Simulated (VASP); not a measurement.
# Cu2O: band edges, masses and strain, part 7 of 8

Aim: the gap of Cu2O, the masses at its band edges and their response to strain. The start is a cell from a database of measured crystal structures.

VASP 6.6.1, plane waves and PAW; the level of theory is named at each step.

So far, least gap on mesh and path (eV): step 3 (bands on a dense mesh) 0.491; step 6 (bands on the mesh of the strain series) 0.491; step 8 (bands of the strained cell, strain hydrostatic -0.5 %) 0.525; step 10 (bands of the strained cell, strain hydrostatic 0.5 %) 0.457.

The database entry behind the starting cell differs from later determinations by our own check (0.1 to 0.3 % short, probably kX units), so it need not match the best structure at ambient conditions.

## 14. Bands of the strained cell, strain along x 0.5 %

Level of this step: PBEsol; plane waves and PAW (Cu, O) (VASP).

INCAR reads:

```
SYSTEM = Cu2O
PREC = Accurate
ENCUT = 520
EDIFF = 1E-06
NELM = 100
ISMEAR = 0
SIGMA = 0.02
LREAL = .FALSE.
ALGO = Normal
GGA = PS
NBANDS = 44
LORBIT = 11
LWAVE = .FALSE.
LCHARG = .FALSE.
KPAR = 4
ISIF = 2
```

POSCAR reads:

```
Cu2O
1.0
    4.2813000000      0.0000000000      0.0000000000
    0.0000000000      4.2600000000      0.0000000000
    0.0000000000      0.0000000000      4.2600000000
Cu O
4 2
Direct
    0.2500000000      0.2500000000      0.2500000000
    0.2500000000      0.7500000000      0.7500000000
    0.7500000000      0.7500000000      0.2500000000
    0.7500000000      0.2500000000      0.7500000000
    0.0000000000      0.0000000000      0.0000000000
    0.5000000000      0.5000000000      0.5000000000
```

KPOINTS reads:

```
Automatic mesh
0
Gamma
6 6 6
0 0 0
```

KPOINTS_OPT reads:

```
Line mode
16
Line-mode
Reciprocal
  0.00000000   0.00000000   0.00000000 GAMMA
  0.00000000   0.00000000   0.50000000 X

  0.00000000   0.00000000   0.50000000 X
  0.00000000   0.50000000   0.50000000 M

  0.00000000   0.50000000   0.50000000 M
  0.00000000   0.00000000   0.00000000 GAMMA

  0.00000000   0.00000000   0.00000000 GAMMA
  0.50000000   0.00000000   0.00000000 Z

  0.50000000   0.00000000   0.00000000 Z
  0.50000000   0.00000000   0.50000000 R

  0.50000000   0.00000000   0.50000000 R
  0.50000000   0.50000000   0.50000000 A

  0.50000000   0.50000000   0.50000000 A
  0.50000000   0.00000000   0.00000000 Z

  0.00000000   0.00000000   0.50000000 X
  0.50000000   0.00000000   0.50000000 R

  0.00000000   0.50000000   0.50000000 M
  0.50000000   0.50000000   0.50000000 A
```

The projector-augmented-wave data sets are Cu and O (PBE family, release 64).

Launch:

```bash
> mpirun -np 4 vasp_std
```

Log:

```text
[... set-up lines as in an earlier step ...]
 entering main loop
       N       E                     dE             d eps       ncg     rms          rms(c)
DAV:   1     0.558703502631E+03    0.55870E+03   -0.23703E+04  3560   0.201E+03
DAV:   2     0.643684253197E+02   -0.49434E+03   -0.45452E+03  3520   0.412E+02
DAV:   3    -0.304025260034E+02   -0.94771E+02   -0.87913E+02  3768   0.190E+02
DAV:   4    -0.361401683550E+02   -0.57376E+01   -0.56556E+01  4892   0.565E+01
[...]
DAV:  12    -0.299254496003E+02    0.65071E-04   -0.24847E-04  4912   0.170E-01    0.157E-02
DAV:  13    -0.299254502949E+02   -0.69463E-06   -0.54099E-05  4972   0.920E-02    0.644E-03
DAV:  14    -0.299254500286E+02    0.26631E-06   -0.46269E-06  3696   0.315E-02
   1 F= -.29925450E+02 E0= -.29925450E+02  d E =-.106260E-34
 Start KPOINTS_OPT (optional k-point list driver)
k-point batch [1-40\144]
       N       E                     dE             ncg
DAV:   1     0.236915835562E+05   -0.22470E+05     3552
DAV:   2     0.472983434132E+04   -0.18962E+05     3520
DAV:   3     0.109811596266E+04   -0.36317E+04     3776
DAV:   4     0.877315459848E+03   -0.22080E+03     4680
[...]
DAV:   8     0.874455638758E+03   -0.10688E-03     4028
DAV:   9     0.874455633288E+03   -0.54698E-05     2964
DAV:  10     0.874455632556E+03   -0.73217E-06     2328
[...]
k-point batch [121-144\144]
       N       E                     dE             ncg
DAV:   1     0.358897006525E+05   -0.29665E+05     2148
DAV:   2     0.245434245854E+05   -0.11346E+05     2112
DAV:   3     0.223751740576E+05   -0.21683E+04     2284
DAV:   4     0.222528114989E+05   -0.12236E+03     2772
[...]
DAV:   8     0.222512958213E+05   -0.56508E-04     2268
DAV:   9     0.222512958184E+05   -0.29090E-05     1864
DAV:  10     0.222512958180E+05   -0.42680E-06     1380
```

It took 53 s on 4 MPI ranks of AMD EPYC 9R45, shared host; peak memory 1.1 GiB; 3.5 min of CPU time.

OUTCAR, selected parts (step 14):

```text
  Total       -1.4330350     -1.3856704     -1.3856704     -0.0000000      0.0000000      0.0000000
  in kB      -29.5510237    -28.5743039    -28.5743039     -0.0000000      0.0000000      0.0000000
  external PRESSURE =     -28.8998772 kB  Pullay stress =       0.0000000 kB

 POSITION                                       TOTAL-FORCE (eV/Angst)
 -----------------------------------------------------------------------------------
      1.07032      1.06500      1.06500         0.000000      0.000000     -0.000000
      1.07032      3.19500      3.19500         0.000000     -0.000000      0.000000
      3.21097      3.19500      1.06500        -0.000000     -0.000000      0.000000
      3.21097      1.06500      3.19500        -0.000000      0.000000      0.000000
      0.00000      0.00000      0.00000         0.000000      0.000000     -0.000000
      2.14065      2.13000      2.13000         0.000000      0.000000     -0.000000
 -----------------------------------------------------------------------------------
    total drift:                               -0.000000      0.000000      0.000000

  FREE ENERGIE OF THE ION-ELECTRON SYSTEM (eV)
  ---------------------------------------------------
  free  energy   TOTEN  =       -29.9254500286 eV

  energy  without entropy=      -29.9254500286  energy(sigma->0) =      -29.92545003

[... 2 parts as in an earlier step ...]

[... 1 further part left out ...]
[key lines of the parts left out:]
E-fermi :   4.7266
```

Electronic bands along the path, in eV, zero at the valence-band top; v1 is the highest filled band, c1 the lowest empty one:

```
          point     v4     v3     v2     v1    c1    c2    c3    c4
              Γ  -1.56  -0.01   0.00   0.00  0.48  1.17  1.21  7.81
0.47 of the way  -1.56  -1.27  -0.14  -0.13  0.94  1.99  2.49  7.14
              X  -1.18  -1.18  -0.41  -0.41  2.21  2.21  4.18  4.18
0.53 of the way  -1.24  -1.24  -0.56  -0.56  2.16  2.16  3.85  3.85
              M  -1.20  -1.20  -0.66  -0.66  1.85  1.85  3.81  3.81
0.53 of the way  -1.51  -1.19  -0.55  -0.26  1.32  2.45  3.03  5.60
              Γ  -1.56  -0.01   0.00   0.00  0.48  1.17  1.21  7.81
0.53 of the way  -1.52  -1.46  -0.17  -0.17  1.07  2.23  2.60  6.72
              Z  -1.18  -1.18  -0.40  -0.40  2.21  2.21  4.18  4.18
0.47 of the way  -1.23  -1.23  -0.53  -0.53  2.20  2.20  3.88  3.88
              R  -1.20  -1.20  -0.66  -0.66  1.85  1.85  3.80  3.80
0.47 of the way  -0.98  -0.98  -0.86  -0.60  1.69  3.30  3.31  3.34
              A  -1.02  -0.57  -0.57  -0.57  2.38  2.41  2.41  4.82
0.53 of the way  -1.31  -1.11  -0.68  -0.57  2.27  2.77  3.13  4.41
              Z  -1.18  -1.18  -0.40  -0.40  2.21  2.21  4.18  4.18
      jump to X  -1.18  -1.18  -0.41  -0.41  2.21  2.21  4.18  4.18
0.53 of the way  -1.24  -1.24  -0.56  -0.56  2.16  2.16  3.84  3.84
              R  -1.20  -1.20  -0.66  -0.66  1.85  1.85  3.80  3.80
      jump to M  -1.20  -1.20  -0.66  -0.66  1.85  1.85  3.81  3.81
0.53 of the way  -0.91  -0.91  -0.90  -0.59  1.77  3.17  3.17  3.54
              A  -1.02  -0.57  -0.57  -0.57  2.38  2.41  2.41  4.82
```

Of the projections kept (Cu, O), the largest for each band there; the rest of the weight can lie on other orbitals:

```
point       v4       v3       v2       v1       c1       c2       c3       c4
    Γ  Cu 1.00  Cu 0.86  Cu 0.86  Cu 0.86  Cu 0.87  Cu 1.00  Cu 1.00  Cu 0.63
    X  Cu 0.84  Cu 0.84  Cu 0.87  Cu 0.87  Cu 0.64  Cu 0.64  Cu 1.00  Cu 1.00
    M  Cu 0.84  Cu 0.84  Cu 0.87  Cu 0.87  Cu 0.88  Cu 0.88  Cu 0.51  Cu 0.51
    Γ  Cu 1.00  Cu 0.86  Cu 0.86  Cu 0.86  Cu 0.87  Cu 1.00  Cu 1.00  Cu 0.63
    Z  Cu 0.84  Cu 0.84  Cu 0.87  Cu 0.87  Cu 0.64  Cu 0.64  Cu 1.00  Cu 1.00
    R  Cu 0.84  Cu 0.84  Cu 0.87  Cu 0.87  Cu 0.88  Cu 0.88  Cu 0.51  Cu 0.51
```

Between step 6 and this run (strain along x 0.5 %) the value for the least gap on mesh and path moves from 0.491 eV to 0.475 eV.

## 15. Deformation of the gap

This step: gap under strain, PBEsol; plane waves and PAW (VASP 6.6.1).

The slopes are differences of the gaps above.

Derived from the runs above.

Linear strain along the axis, or along all three; slopes differ where strain splits an edge or moves it to another point. Gap under strain:

```
     strain  gap at -0.5 % (eV)  gap unstrained (eV)  gap at +0.5 % (eV)  slope under compression (eV per unit strain)  slope under tension (eV per unit strain)
hydrostatic              0.5255               0.4907              0.4572                                         -6.96                                      -6.7
    along x              0.4938               0.4907              0.4752                                         -0.62                                      -3.1
```

## 16. Orbitals for bands with HSE06

This step: PBE; plane waves and PAW (Cu, O) (VASP 6.6.1).

The hybrid starts from PBE orbitals, which saves many expensive cycles.

INCAR reads:

```
SYSTEM = Cu2O
PREC = Accurate
ENCUT = 520
EDIFF = 1E-05
NELM = 100
ISMEAR = 0
SIGMA = 0.02
LREAL = .FALSE.
ALGO = Normal
GGA = PE
NBANDS = 34
LORBIT = 11
LWAVE = .TRUE.
LCHARG = .FALSE.
KPAR = 4
```

POSCAR: that of step 14 with these lines changed.

```diff
@@ -2,3 +2,3 @@
 1.0
-    4.2813000000      0.0000000000      0.0000000000
+    4.2600000000      0.0000000000      0.0000000000
     0.0000000000      4.2600000000      0.0000000000
```

KPOINTS reads:

```
Automatic mesh
0
Gamma
4 4 4
0 0 0
```

Launch:

```bash
> mpirun -np 4 vasp_std
```

Log:

```text
[banner, memory and clock lines left out]
running    4 mpi-ranks, on    1 nodes
 distrk:  each k-point on    1 cores,    4 groups
 distr:  one band on    1 cores,    1 groups

 POSCAR found type information on POSCAR CuO
 POSCAR found :  2 types and       6 ions
 LDA part: xc-table for (Slater+PW92), standard interpolation
 POSCAR, INCAR and KPOINTS ok, starting setup
 FFT: planning ... GRIDC
 FFT: planning ... GRID_SOFT
 FFT: planning ... GRID
 WAVECAR not read
 entering main loop
       N       E                     dE             d eps       ncg     rms          rms(c)
DAV:   1     0.535818576528E+03    0.53582E+03   -0.25890E+04   680   0.264E+03
DAV:   2     0.641560277240E+02   -0.47166E+03   -0.45733E+03   680   0.481E+02
DAV:   3    -0.264135412273E+02   -0.90570E+02   -0.87292E+02   944   0.228E+02
DAV:   4    -0.332723480433E+02   -0.68588E+01   -0.67546E+01  1032   0.688E+01
DAV:   5    -0.333558926433E+02   -0.83545E-01   -0.83449E-01   972   0.979E+00    0.184E+01
DAV:   6    -0.303562037370E+02    0.29997E+01   -0.60454E+01   928   0.145E+02    0.123E+01
DAV:   7    -0.271476124035E+02    0.32086E+01   -0.14768E+01   900   0.924E+01    0.324E+00
DAV:   8    -0.272427527724E+02   -0.95140E-01   -0.18520E+00   860   0.859E+00    0.162E+00
DAV:   9    -0.272171442408E+02    0.25609E-01   -0.10694E-01   914   0.455E+00    0.658E-01
DAV:  10    -0.272105410445E+02    0.66032E-02   -0.43818E-02   938   0.331E+00    0.300E-01
DAV:  11    -0.272092922368E+02    0.12488E-02   -0.92646E-03  1092   0.107E+00    0.865E-02
DAV:  12    -0.272091724419E+02    0.11979E-03   -0.11512E-03   934   0.352E-01    0.243E-02
DAV:  13    -0.272091842711E+02   -0.11829E-04   -0.16281E-04   860   0.171E-01    0.934E-03
DAV:  14    -0.272091825537E+02    0.17174E-05   -0.96336E-06   378   0.744E-02
   1 F= -.27209183E+02 E0= -.27209183E+02  d E =-.111766E-12
 writing wavefunctions
```

The job ended after 5.6 s (4 MPI ranks; peak memory 0.63 GiB).

From OUTCAR (step 16):

```text
   k-points           NKPTS =     10   k-points in BZ     NKDIM =     10   number of bands    NBANDS=     34

   NELECT =      56.0000    total number of electrons

 E-fermi :   4.8801

 k-point     1 :       0.0000    0.0000    0.0000
  band No.  band energies     occupation
    ...
     24       3.2015      2.00000
     25       3.2015      2.00000
     26       4.7857      2.00000
     27       4.7857      2.00000
     28       4.7857      2.00000
     29       5.3037      0.00000
     30       6.0256      0.00000
     31       6.0256      0.00000
     32      12.7224      0.00000
     33      12.7224      0.00000
    ...

  Total        2.1141359      2.1141359      2.1141359     -0.0000000      0.0000000     -0.0000000
  in kB       43.8141801     43.8141801     43.8141801     -0.0000000      0.0000000     -0.0000000
  external PRESSURE =      43.8141801 kB  Pullay stress =       0.0000000 kB

 POSITION                                       TOTAL-FORCE (eV/Angst)
 -----------------------------------------------------------------------------------
      1.06500      1.06500      1.06500         0.000000      0.000000      0.000000
      1.06500      3.19500      3.19500         0.000000     -0.000000     -0.000000
      3.19500      3.19500      1.06500        -0.000000      0.000000     -0.000000
      3.19500      1.06500      3.19500        -0.000000     -0.000000      0.000000
      0.00000      0.00000      0.00000         0.000000     -0.000000      0.000000
      2.13000      2.13000      2.13000        -0.000000     -0.000000      0.000000
 -----------------------------------------------------------------------------------
    total drift:                               -0.000000      0.000000      0.000000

  FREE ENERGIE OF THE ION-ELECTRON SYSTEM (eV)
  ---------------------------------------------------
  free  energy   TOTEN  =       -27.2091825537 eV

  energy  without entropy=      -27.2091825537  energy(sigma->0) =      -27.20918255

[... 7 parts as in an earlier step ...]

[... 9 further parts left out ...]
```

A gap read on the k-mesh alone can miss the band edges.

Numbers from this step:

* bands: 34
* irreducible k-points: 10
* symmetry operations: 48
* free energy (TOTEN): -27.21 eV
* Fermi energy: 4.880 eV
* pressure: 4.381 GPa
* gap on the k-mesh: 0.5180 eV
* least direct gap on the k-mesh: 0.5180 eV

At this level the gap is 0.52 eV on the k-mesh of the self-consistent run, which can miss the band edges.

[end of part 7 of 8]

[Lines on the potential files, build, host, timing and source positions are cut from VASP's logs without a mark.]

[Logs are printed without paths, hosts, clocks, repeated set-up lines and the standing remarks that a program may print on its own settings, such as how far it seeks lower states.]

[Hosts, paths, dates, database ids (printed as entryN), source tags and the programs' standing remarks are cut or masked in the printed files.]

[In band tables of VASP the shares of atoms and orbitals are scaled to a sum of 1 inside the atoms' spheres.]
